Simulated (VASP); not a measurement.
# CaPb3 (Pm-3m) in VASP: a series of runs

Runs on CaPb3. Level: PBEsol. Tasks: single point.

Program: VASP 6.6.1. These are calculated values, not measurements. Logs are shortened: lines on timing, memory, paths and dates and some standing lists are left out, and cuts for length are marked.

## 1. The crystal as given

It takes space group Pm-3m (No. 221, cubic). The conventional cell has a = 4.884 Å, b = 4.884 Å, c = 4.884 Å, α = 90.00°, β = 90.00°, γ = 90.00°. Ca (site symmetry m-3m) is surrounded by 12 Pb at 3.45 Å. Around Pb (site symmetry 4/mmm) lie 4 Ca at 3.45 Å and 8 Pb at 3.45 Å.

## 2. Single point, PBEsol

INCAR

```
PREC = Accurate ; ENCUT = 520
EDIFF = 1E-7 ; ISMEAR = 0
SIGMA = 0.2984 ; LREAL = False
LASPH = True ; NELM = 60
ALGO = Normal ; ISIF = 2
LWAVE = False ; LCHARG = False
GGA = PS ; NBANDS = 34
```

KPOINTS

```
Automatic mesh
0
Gamma
  4 4 4
```

POSCAR

```
CaPb3
1.0
    4.8835961227      0.0000000000      0.0000000000
    0.0000000000      4.8835961227      0.0000000000
    0.0000000000      0.0000000000      4.8835961227
Ca Pb
1 3
Direct
    0.0000000000      0.0000000000      0.0000000000
    0.0000000000      0.5000000000      0.5000000000
    0.5000000000      0.0000000000      0.5000000000
    0.5000000000      0.5000000000      0.0000000000
```

Potentials or basis: VASP PAW PBE potentials, release 64 (Ca_sv, Pb_d).

Started as:

```console
cat potpaw_PBE.64/Ca_sv/POTCAR potpaw_PBE.64/Pb_d/POTCAR > POTCAR
mpirun -np 1 vasp_std > vasp.out
```

OUTCAR:

```text
PREC = Accurate
   ENCUT = 520
   EDIFF = 1E-7
   ISMEAR = 0
   LREAL = False
   LASPH = True
   NELM = 60
   ISIF = 2
   GGA = PS

 ion  position               nearest neighbor table
   1  0.000  0.000  0.000-   2 3.45   3 3.45   4 3.45   2 3.45   3 3.45   2 3.45   4 3.45   2 3.45
                             3 3.45   4 3.45   3 3.45   4 3.45
   2  0.000  0.500  0.500-   1 3.45   3 3.45   4 3.45   1 3.45   4 3.45   1 3.45   3 3.45   1 3.45
                             3 3.45   4 3.45   4 3.45   3 3.45
   3  0.500  0.000  0.500-   1 3.45   2 3.45   4 3.45   1 3.45   4 3.45   2 3.45   4 3.45   4 3.45
                             1 3.45   2 3.45   1 3.45   2 3.45
   4  0.500  0.500  0.000-   1 3.45   2 3.45   3 3.45   2 3.45   3 3.45   1 3.45   3 3.45   3 3.45
                             1 3.45   2 3.45   2 3.45   1 3.45

  LATTYP: Found a simple cubic cell.
 ALAT       =     4.8835961227

  Lattice vectors:

 A1 = (   4.8835961227,   0.0000000000,   0.0000000000)
 A2 = (   0.0000000000,   4.8835961227,   0.0000000000)
 A3 = (   0.0000000000,   0.0000000000,   4.8835961227)

Analysis of symmetry for initial positions (statically):
=====================================================================
 Subroutine PRICEL returns:
 Original cell was already a primitive cell.

 Routine SETGRP: Setting up the symmetry group for a
 simple cubic supercell.

 Subroutine GETGRP returns: Found 48 space group operations
 (whereof 48 operations were pure point group operations)
 out of a pool of 48 trial point group operations.

The static configuration has the point symmetry O_h .

Analysis of symmetry for dynamics (positions and initial velocities):
=====================================================================
 Subroutine PRICEL returns:
 Original cell was already a primitive cell.

 Routine SETGRP: Setting up the symmetry group for a
 simple cubic supercell.

 Subroutine GETGRP returns: Found 48 space group operations
 (whereof 48 operations were pure point group operations)
 out of a pool of 48 trial point group operations.

The dynamic configuration has the point symmetry O_h .

 Subroutine INISYM returns: Found 48 space group operations
 (whereof 48 operations are pure point group operations),
 and found     1 'primitive' translations

----------------------------------------------------------------------------------------

                                     Primitive cell

  volume of cell :     116.4714

  direct lattice vectors                    reciprocal lattice vectors
     4.883596123  0.000000000  0.000000000     0.204767138  0.000000000  0.000000000
     0.000000000  4.883596123  0.000000000     0.000000000  0.204767138  0.000000000
     0.000000000  0.000000000  4.883596123     0.000000000  0.000000000  0.204767138

  length of vectors
     4.883596123  4.883596123  4.883596123     0.204767138  0.204767138  0.204767138

  position of ions in fractional coordinates (direct lattice)
     0.000000000  0.000000000  0.000000000
     0.000000000  0.500000000  0.500000000
     0.500000000  0.000000000  0.500000000
     0.500000000  0.500000000  0.000000000

  ion indices of the primitive-cell ions
   primitive index   ion index
                 1           1
                 2           2
                 3           3
                 4           4

----------------------------------------------------------------------------------------

 KPOINTS: Automatic mesh

Automatic generation of k-mesh.
 Grid dimensions read from file:
 generate k-points for:    4    4    4

 Generating k-lattice:

  Cartesian coordinates                     Fractional coordinates (reciprocal lattice)
     0.051191784  0.000000000  0.000000000     0.250000000  0.000000000  0.000000000
     0.000000000  0.051191784  0.000000000     0.000000000  0.250000000  0.000000000
     0.000000000  0.000000000  0.051191784     0.000000000  0.000000000  0.250000000

  Length of vectors
     0.051191784  0.051191784  0.051191784

  Shift w.r.t. Gamma in fractional coordinates (k-lattice)
     0.000000000  0.000000000  0.000000000

 Subroutine IBZKPT returns following result:
 ===========================================

 Found     10 irreducible k-points:

 Following reciprocal coordinates:
            Coordinates               Weight
  0.000000  0.000000  0.000000      1.000000
  0.250000  0.000000  0.000000      6.000000
  0.500000  0.000000  0.000000      3.000000
  0.250000  0.250000  0.000000     12.000000
  0.500000  0.250000  0.000000     12.000000
  0.500000  0.500000  0.000000      3.000000
  0.250000  0.250000  0.250000      8.000000
  0.500000  0.250000  0.250000     12.000000
  0.500000  0.500000  0.250000      6.000000
  0.500000  0.500000  0.500000      1.000000
   k-points           NKPTS =     10   k-points in BZ     NKDIM =     10   number of bands    NBANDS=     34
   number of dos      NEDOS =    301   number of ions     NIONS =      4
   total plane-waves  NPLWV =  46656
   dimension x,y,z NGX =    36 NGY =   36 NGZ =   36
   dimension x,y,z NGXF=    72 NGYF=   72 NGZF=   72
   ions per type =               1   3
   NGX,Y,Z   is equivalent  to a cutoff of  12.26, 12.26, 12.26 a.u.
   NGXF,Y,Z  is equivalent  to a cutoff of  24.51, 24.51, 24.51 a.u.
 SYSTEM =  unknown system
   PREC   = accura    normal or accurate (medium, high low for compatibility)
   ISTART =      0    job   : 0-new  1-cont  2-samecut
   ICHARG =      2    charge: 1-file 2-atom 10-const
   ISPIN  =      1    spin polarized calculation?
   LNONCOLLINEAR =      F non collinear calculations
   LSORBIT =      F    spin-orbit coupling
   LASPH  =      T    aspherical Exc in radial PAW
   ENCUT  =  520.0 eV  38.22 Ry    6.18 a.u.   9.08  9.08  9.08*2*pi/ulx,y,z
   NELM   =     60;   NELMIN=  2; NELMDL= -5     # of ELM steps
   EDIFF  = 0.1E-06   stopping-criterion for ELM
   LREAL  =      F    real-space projection
   EDIFFG = 0.1E-05   stopping-criterion for IOM
   NSW    =      0    number of steps for IOM
   IBRION =     -1    ionic relax: 0-MD 1-quasi-New 2-CG
   NFREE  =      0    steps in history (QN), initial steepest desc. (CG)
   ISIF   =      2    stress and relaxation
   ISYM   =      2    0-nonsym 1-usesym 2-fastsym
   POTIM  = 0.5000    time-step for ionic-motion
   TEBEG  =    0.0;   TEEND  =   0.0 temperature during run
   PSTRESS=    0.0 pullay stress
   NELECT =      52.0000    total number of electrons
   NUPDOWN=      -1.0000    fix difference up-down
   EMIN   =  10.00;   EMAX   =-10.00  energy-range for DOS
   EFERMI =   0.00;   METHOD = LEGACY
   ISMEAR =     0;   SIGMA  =   0.30  broadening in eV -4-tet -1-fermi 0-gaus
   EFERMI_NEDOS =   21; number of points for ismear=-14 and -15
   IALGO  =     38    algorithm
   IMIX   =      4    mixing-type and parameters
     AMIX     =   0.40;   BMIX     =  1.00
     AMIX_MAG =   1.60;   BMIX_MAG =  1.00
  volume/ion in A,a.u.               =      29.12       196.50
  Fermi-wavevector in a.u.,A,eV,Ry     =   1.251227  2.364477 21.300869  1.565570
  Thomas-Fermi vector in A             =   2.385185
   LORBIT       =      0    0 simple, 1 ext, 2 COOP (PROOUT), +10 PAW based schemes
   GGA     = PS    functional components
   LHFCALC =     F    Hartree Fock is set to
   AEXX    =    0.0000 exact exchange contribution
   IVDW    =     0    specifies the selected vdW correction
   LEPSILON=     F    determine dielectric tensor
   LRPA    =     F    only Hartree local field effects (RPA)
 non-spin polarized calculation
 Gauss-broadening in eV      SIGMA  =   0.30
  energy-cutoff  :      520.00
  volume of cell :      116.47
 maximum number of plane-waves:      3178
   NGX = 19   NGY = 19   NGZ = 19

 number of electron      52.0000012 magnetization

 Free energy of the ion-electron system (eV)
  ---------------------------------------------------
  ext. energy  EPLUGINS =         0.00000000
  ---------------------------------------------------
  free energy    TOTEN  =       -15.50864901 eV

  energy without entropy =      -15.40079953  energy(sigma->0) =      -15.45472427

 E-fermi :   6.4501     XC(G=0): -10.1593

 val. band max:        6.3056687229   @ k =   0.5000   0.2500   0.0000
 cond. band min:       6.6039811595   @ k =   0.5000   0.0000   0.0000
 fundamental gap:      0.2983124367
 Fermi energy:         6.4500588512

 k-point     1 :       0.0000    0.0000    0.0000
  band No.  band energies     occupation
      1     -34.8113      2.00000
      2     -15.9197      2.00000
      3     -15.9197      2.00000
      4     -15.9197      2.00000
      5     -10.5051      2.00000
      6     -10.5051      2.00000
[... 26 lines left out ...]
     33       9.1816      0.00000
     34       9.1816      0.00000

 k-point     2 :       0.2500    0.0000    0.0000
  band No.  band energies     occupation
      1     -34.8112      2.00000
      2     -15.9268      2.00000
      3     -15.9206      2.00000
      4     -15.9206      2.00000
      5     -10.4954      2.00000
      6     -10.4439      2.00000
[... 26 lines left out ...]
     33      10.0917      0.00000
     34      10.0917      0.00000

 k-point     3 :       0.5000    0.0000    0.0000
  band No.  band energies     occupation
      1     -34.8111      2.00000
      2     -15.9340      2.00000
      3     -15.9215      2.00000
      4     -15.9215      2.00000
      5     -10.4849      2.00000
      6     -10.3804      2.00000
[... 26 lines left out ...]
     33       9.6325      0.00000
     34      11.9386      0.00000
[... 186 lines left out ...]
 k-point     9 :       0.5000    0.5000    0.2500
  band No.  band energies     occupation
      1     -34.8108      2.00000
      2     -15.9288      2.00000
      3     -15.9288      2.00000
      4     -15.9251      2.00000
      5     -10.3902      2.00000
      6     -10.3902      2.00000
[... 26 lines left out ...]
     33      10.1624      0.00000
     34      11.9268      0.00000

 k-point    10 :       0.5000    0.5000    0.5000
  band No.  band energies     occupation
      1     -34.8107      2.00000
      2     -15.9270      2.00000
      3     -15.9270      2.00000
      4     -15.9270      2.00000
      5     -10.4069      2.00000
      6     -10.4069      2.00000
[... 26 lines left out ...]
     33      12.4116      0.00000
     34      12.4309      0.00000

------------------------ aborting loop because EDIFF is reached ----------------------------------------

  FORCE on cell =-STRESS in cart. coord.  units (eV):
  Direction    XX          YY          ZZ          XY          YZ          ZX
  --------------------------------------------------------------------------------------
  -------------------------------------------------------------------------------------
  Total       -0.0223879     -0.0223879     -0.0223879      0.0000000      0.0000000     -0.0000000
  in kB       -0.3079674     -0.3079674     -0.3079674      0.0000000      0.0000000     -0.0000000
  external PRESSURE =      -0.3079674 kB  Pullay stress =       0.0000000 kB

 VOLUME and BASIS-vectors are now :
 -----------------------------------------------------------------------------
  energy-cutoff  :      520.00
  volume of cell :      116.47
      direct lattice vectors                 reciprocal lattice vectors
     4.883596123  0.000000000  0.000000000     0.204767138  0.000000000  0.000000000
     0.000000000  4.883596123  0.000000000     0.000000000  0.204767138  0.000000000
     0.000000000  0.000000000  4.883596123     0.000000000  0.000000000  0.204767138

 POSITION                                       TOTAL-FORCE (eV/Angst)
 -----------------------------------------------------------------------------------
      0.00000      0.00000      0.00000         0.000000      0.000000      0.000000
      0.00000      2.44180      2.44180         0.000000      0.000000      0.000000
      2.44180      0.00000      2.44180         0.000000      0.000000      0.000000
      2.44180      2.44180      0.00000         0.000000      0.000000      0.000000
 -----------------------------------------------------------------------------------
    total drift:                                0.000000      0.000000      0.000000

  FREE ENERGIE OF THE ION-ELECTRON SYSTEM (eV)
  ---------------------------------------------------
  free  energy   TOTEN  =       -15.5086490090 eV

  energy  without entropy=      -15.4007995300  energy(sigma->0) =      -15.45472427
```

It took 22 s on 1 thread of AMD EPYC 9R45 (Zen 5), shared host; peak memory 0.18 GiB.

Results:

```
Free energy            : -15.5086 eV
Pressure               : 0.0 GPa
Band gap on the k mesh : none (metal or under the smearing width)
```

Caveat: the PAW data sets were made with another functional, which shifts forces and pressure a little. The run has no spin-orbit coupling, so splittings on Pb are missing.

## 3. Single point, PBEsol

INCAR

```
PREC     = Accurate       # precision mode
ENCUT    = 520            # plane-wave cutoff, eV
EDIFF    = 1E-7           # SCF threshold, eV
ISMEAR   = 0              # smearing method
SIGMA    = 0.2984         # smearing width, eV
LREAL    = F              # projectors in reciprocal space
LASPH    = T              # aspherical terms in the spheres
NELM     = 80             # most SCF steps
ALGO     = Normal         # electronic algorithm
ISIF     = 2              # what is computed and relaxed
LWAVE    = F              # write WAVECAR
LCHARG   = T              # write CHGCAR
GGA      = PS             # functional
LELF     = T              # ELF
LVHAR    = T            
NBANDS   = 34             # bands
```

KPOINTS

```
regular mesh
0
Gamma
  4 4 4
```

POSCAR

```
CaPb3
1.0
    4.8835947237      0.0000000000      0.0000000000
    0.0000000000      4.8835947237      0.0000000000
    0.0000000000      0.0000000000      4.8835947237
Ca Pb
1 3
Direct
    0.0000000000      0.0000000000      0.0000000000
    0.0000000000      0.5000000000      0.5000000000
    0.5000000000      0.0000000000      0.5000000000
    0.5000000000      0.5000000000      0.0000000000
```

Potentials or basis: VASP PAW PBE potentials, release 64 (Ca_sv, Pb_d).

Started as:

```console
cat potpaw_PBE.64/Ca_sv/POTCAR potpaw_PBE.64/Pb_d/POTCAR > POTCAR
mpirun -np 1 vasp_std > vasp.out
```

Wall time 23 s (1 thread of AMD EPYC 9R45 (Zen 5), shared host); peak memory 0.18 GiB.

The run converged. Its results:

| Item | Value |
| --- | --- |
| Free energy | -15.5086 eV |
| Pressure | 0.0 GPa |
| Band gap on the k mesh | none (metal or under the smearing width) |

Levels at points of the mesh, in eV from the Fermi level:
| k point | band 22 | band 23 | band 24 | band 25 | band 26 | band 27 | band 28 | band 29 | band 30 | band 31 |
| --- | --- | --- | --- | --- | --- | --- | --- | --- | --- | --- |
| (0.00, 0.00, 0.00) | -6.62 | -2.55 | -2.55 | -2.55 | 1.88 | 2.24 | 2.24 | 2.24 | 2.53 | 2.53 |
| (0.50, 0.00, 0.00) | -6.40 | -1.77 | -1.77 | -0.70 | -0.51 | 0.15 | 0.15 | 1.09 | 2.78 | 3.12 |
| (0.50, 0.50, 0.00) | -8.49 | -3.88 | -0.95 | -0.37 | -0.37 | 0.38 | 0.38 | 0.59 | 2.70 | 2.88 |
| (0.50, 0.50, 0.50) | -8.15 | -4.28 | -3.18 | -3.18 | -3.18 | 1.36 | 3.44 | 3.44 | 3.67 | 3.67 |

Caveat: the PAW data sets were made with another functional, which shifts forces and pressure a little.
